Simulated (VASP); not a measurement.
# Ca3GeN (P4/mmm) in VASP: notebook, part 3 of 3

VASP 6.6.1.

**4. Single point, PBEsol (uniaxial strain along c: +4.0 %, then relaxed in part)**

File INCAR:

```
SYSTEM = Ca3GeN
  PREC = Accurate
  ENCUT = 520
  EDIFF = 1E-7
  ISMEAR = 0
  SIGMA = 0.1
  LREAL = .False.
  LASPH = .True.
  NELM = 100
  ALGO = Normal
  ISIF = 2
  LWAVE = .False.
  LCHARG = .True.
  GGA = PS
  LELF = .True.
  LVHAR = .True.
  NBANDS = 32
```

File KPOINTS:

```
Automatic mesh
0
Gamma
  8 8 8
  0 0 0
```

File POSCAR:

```
Ca3GeN
1.0
    4.7141281576      0.0000000000      0.0000000000
    0.0000000000      4.7141281576      0.0000000000
    0.0000000000      0.0000000000      4.9449421670
Ca Ge N
3 1 1
Direct
    0.0000000000      0.5000000000      0.5000000000
    0.5000000000      0.0000000000      0.5000000000
    0.5000000000      0.5000000000      0.0000000000
    0.0000000000      0.0000000000      0.0000000000
    0.5000000000      0.5000000000      0.5000000000
```

Potentials or basis: VASP PAW PBE potentials, release 64 (Ca_sv, Ge_d, N).

Started as:

```bash
cat potpaw_PBE.64/Ca_sv/POTCAR potpaw_PBE.64/Ge_d/POTCAR potpaw_PBE.64/N/POTCAR > POTCAR
mpirun -np 1 vasp_std > vasp.out
```

OUTCAR:

```text
SYSTEM = Ca3GeN
   PREC = Accurate
   ENCUT = 520
   EDIFF = 1E-7
   ISMEAR = 0
   LREAL = .False.
   LASPH = .True.
   NELM = 100
   ISIF = 2
   GGA = PS

 ion  position               nearest neighbor table
   1  0.000  0.500  0.500-   5 2.36   5 2.36
   2  0.500  0.000  0.500-   5 2.36   5 2.36
   3  0.500  0.500  0.000-   5 2.47   5 2.47
   4  0.000  0.000  0.000-
   5  0.500  0.500  0.500-   1 2.36   2 2.36   2 2.36   1 2.36   3 2.47   3 2.47

  LATTYP: Found a simple tetragonal cell.
 ALAT       =     4.7141281576
 C/A-ratio  =     1.0489621838

  Lattice vectors:

 A1 = (   4.7141281576,   0.0000000000,   0.0000000000)
 A2 = (   0.0000000000,   4.7141281576,   0.0000000000)
 A3 = (   0.0000000000,   0.0000000000,   4.9449421670)

Analysis of symmetry for initial positions (statically):
=====================================================================
 Subroutine PRICEL returns:
 Original cell was already a primitive cell.

 Routine SETGRP: Setting up the symmetry group for a
 simple tetragonal supercell.

[... 173 lines left out ...]
 E-fermi :   3.0141     XC(G=0):  -9.7215

 val. band max:        3.0119629570   @ k =   0.2500   0.1250   0.2500
 cond. band min:       3.0261137710   @ k =   0.5000   0.0000   0.2500
 fundamental gap:      0.0141508141
 Fermi energy:         3.0141356265

 k-point     1 :       0.0000    0.0000    0.0000
  band No.  band energies     occupation
      1     -36.6798      2.00000
      2     -36.4330      2.00000
      3     -36.3620      2.00000
      4     -20.1320      2.00000
      5     -20.1276      2.00000
      6     -20.1074      2.00000
[... 829 lines left out ...]
     31       7.4809      0.00000
     32       7.7928      0.00000

 [... further k-points ...]

------------------------ aborting loop because EDIFF is reached ----------------------------------------

  FORCE on cell =-STRESS in cart. coord.  units (eV):
  Direction    XX          YY          ZZ          XY          YZ          ZX
  --------------------------------------------------------------------------------------
  -------------------------------------------------------------------------------------
  Total        0.1627737      0.1627737     -2.1104806      0.0000000     -0.0000000     -0.0000000
  in kB        2.3731812      2.3731812    -30.7700330      0.0000000     -0.0000000     -0.0000000
  external PRESSURE =      -8.6745569 kB  Pullay stress =       0.0000000 kB

 VOLUME and BASIS-vectors are now :
 -----------------------------------------------------------------------------
  energy-cutoff  :      520.00
  volume of cell :      109.89
      direct lattice vectors                 reciprocal lattice vectors
     4.714128158  0.000000000  0.000000000     0.212128302  0.000000000  0.000000000
     0.000000000  4.714128158  0.000000000     0.000000000  0.212128302  0.000000000
     0.000000000  0.000000000  4.944942167     0.000000000  0.000000000  0.202226834

 POSITION                                       TOTAL-FORCE (eV/Angst)
 -----------------------------------------------------------------------------------
      0.00000      2.35706      2.47247         0.000000      0.000000      0.000000
      2.35706      0.00000      2.47247         0.000000      0.000000      0.000000
      2.35706      2.35706      0.00000         0.000000      0.000000      0.000000
      0.00000      0.00000      0.00000         0.000000      0.000000      0.000000
      2.35706      2.35706      2.47247         0.000000      0.000000      0.000000
 -----------------------------------------------------------------------------------
    total drift:                                0.000000      0.000000      0.000000

  FREE ENERGIE OF THE ION-ELECTRON SYSTEM (eV)
  ---------------------------------------------------
  free  energy   TOTEN  =       -23.8807894794 eV

  energy  without entropy=      -23.8611927699  energy(sigma->0) =      -23.87099112
```

OSZICAR:

```text
N       E                     dE             d eps       ncg     rms          rms(c)
DAV:   1     0.531814916265E+03    0.53181E+03   -0.23675E+04  5584   0.232E+03
DAV:   2     0.452353133391E+02   -0.48658E+03   -0.46927E+03  4864   0.706E+02
DAV:   3    -0.233169368988E+02   -0.68552E+02   -0.67243E+02  7240   0.168E+02
DAV:   4    -0.280662606340E+02   -0.47493E+01   -0.47143E+01  6672   0.480E+01
DAV:   5    -0.283705507745E+02   -0.30429E+00   -0.30410E+00  8448   0.961E+00    0.115E+01
DAV:   6    -0.242293511926E+02    0.41412E+01   -0.26884E+01  5888   0.172E+01    0.603E+00
DAV:   7    -0.239993780002E+02    0.22997E+00   -0.28311E+00  6080   0.630E+00    0.288E+00
DAV:   8    -0.238865172109E+02    0.11286E+00   -0.69874E-01  6144   0.442E+00    0.645E-01
DAV:   9    -0.238829496977E+02    0.35675E-02   -0.65741E-02  7016   0.136E+00    0.447E-01
DAV:  10    -0.238823463908E+02    0.60331E-03   -0.39662E-02  6576   0.962E-01    0.183E-01
DAV:  11    -0.238806857389E+02    0.16607E-02   -0.92036E-03  5936   0.624E-01    0.825E-02
DAV:  12    -0.238808100972E+02   -0.12436E-03   -0.72349E-04  7096   0.165E-01    0.203E-02
DAV:  13    -0.238807884279E+02    0.21669E-04   -0.13819E-04  6432   0.816E-02    0.713E-03
DAV:  14    -0.238807894186E+02   -0.99078E-06   -0.11522E-05  7016   0.263E-02    0.406E-03
DAV:  15    -0.238807893389E+02    0.79698E-07   -0.16610E-06  5800   0.950E-03    0.189E-03
DAV:  16    -0.238807895250E+02   -0.18603E-06   -0.31427E-07  4920   0.357E-03    0.677E-04
DAV:  17    -0.238807894794E+02    0.45582E-07   -0.10836E-07  4136   0.169E-03
   1 F= -.23880789E+02 E0= -.23870991E+02  d E =-.195967E-01
```

Run time: 3.9 min. Hardware: 1 thread of Intel Xeon Platinum 8259CL at 2.50GHz (Skylake/Cascade Lake), shared host; peak memory 0.39 GiB.

What came out:

* Free energy: -23.8808 eV
* Pressure: -0.9 GPa
* Band gap on the k mesh: zero (an odd number of electrons rules out a gap without spin polarisation)

Caveat: the cell differs from its parent crystal (uniaxial strain along c: +4.0 %, then relaxed in part); the PAW data sets were made with another functional, which shifts forces and pressure a little.

**5. Single point, PBEsol (uniaxial strain along c: +4.0 %)**

File INCAR:

```
PREC = Accurate
ENCUT = 520
EDIFF = 1E-7
ISMEAR = 0
SIGMA = 0.1
LREAL = False
LASPH = True
NELM = 60
ALGO = Normal
ISIF = 2
LWAVE = False
LCHARG = False
GGA = PS
NBANDS = 32
```

File KPOINTS:

```
regular mesh
0
Gamma
  8 8 8
```

POSCAR: that of step 4 with these lines changed.

```diff
@@ -2,4 +2,4 @@
 1.0
-    4.7141281576      0.0000000000      0.0000000000
-    0.0000000000      4.7141281576      0.0000000000
+    4.7072045628      0.0000000000      0.0000000000
+    0.0000000000      4.7072045628      0.0000000000
     0.0000000000      0.0000000000      4.9449421670
```

Started as:

```bash
cat potpaw_PBE.64/Ca_sv/POTCAR potpaw_PBE.64/Ge_d/POTCAR potpaw_PBE.64/N/POTCAR > POTCAR
mpirun -np 1 vasp_std > vasp.out
```

Run time: 4.3 min. Hardware: 1 thread of Intel Xeon Platinum 8259CL at 2.50GHz (Skylake/Cascade Lake), shared host; peak memory 0.39 GiB.

It converged, with:

```yaml
Free_energy: -23.8799 eV
Pressure: -0.7 GPa
Band_gap_on_the_k_mesh: zero (an odd number of electrons rules out a gap without spin polarisation)
```

Stress tensor (GPa, compression positive):
```
 0.46  0.00  0.00
 0.00  0.46  0.00
 0.00  0.00 -3.00
```

Levels at points of the mesh, in eV from the Fermi level:
| k point | band 21 | band 22 | band 23 | band 24 | band 25 | band 26 | band 27 | band 28 | band 29 | band 30 |
| --- | --- | --- | --- | --- | --- | --- | --- | --- | --- | --- |
| (0.00, 0.00, 0.00) | -0.57 | -0.57 | 0.98 | 1.07 | 1.16 | 1.16 | 1.21 | 2.11 | 2.11 | 2.25 |
| (0.50, 0.00, 0.00) | -1.76 | -0.96 | -0.67 | -0.14 | 0.09 | 2.26 | 2.71 | 3.12 | 3.91 | 4.09 |
| (0.50, 0.50, 0.00) | -2.54 | -1.23 | -0.78 | -0.78 | -0.22 | 3.16 | 3.25 | 3.25 | 3.88 | 3.88 |
| (0.00, 0.00, 0.50) | -1.69 | -0.60 | -0.60 | 0.13 | 0.13 | 2.18 | 2.72 | 3.34 | 3.48 | 4.02 |
| (0.50, 0.00, 0.50) | -2.52 | -0.88 | -0.76 | -0.71 | -0.06 | 2.99 | 3.55 | 3.55 | 3.58 | 3.94 |
| (0.50, 0.50, 0.50) | -2.38 | -2.38 | -0.73 | -0.73 | -0.58 | 2.64 | 2.64 | 3.04 | 4.06 | 4.06 |

Caveat: the cell differs from its parent crystal (uniaxial strain along c: +4.0 %); the PAW data sets were made with another functional, which shifts forces and pressure a little.

**6. Summary**

```tsv
cell	gap on the mesh (eV)	pressure (GPa)
a = 4.734, b = 4.734, c = 4.850 Å, 5 atoms	none	-0.4
a = 4.731, b = 4.731, c = 4.850 Å, 5 atoms	none	-0.4
a = 4.714, b = 4.714, c = 4.945 Å, 5 atoms	none	-0.9
a = 4.707, b = 4.707, c = 4.945 Å, 5 atoms	none	-0.7
```

Alike in all rows: task single point; level PBEsol; potentials or basis VASP PAW PBE potentials, release 64 (Ca_sv, Ge_d, N); no spin polarisation; k mesh 8 × 8 × 8; cutoff (eV) 520; smearing gaussian 0.1 eV.

Caveats: the PAW data sets were made with another functional, which shifts forces and pressure a little.

Absolute energies hang on the potentials; compare differences alone.
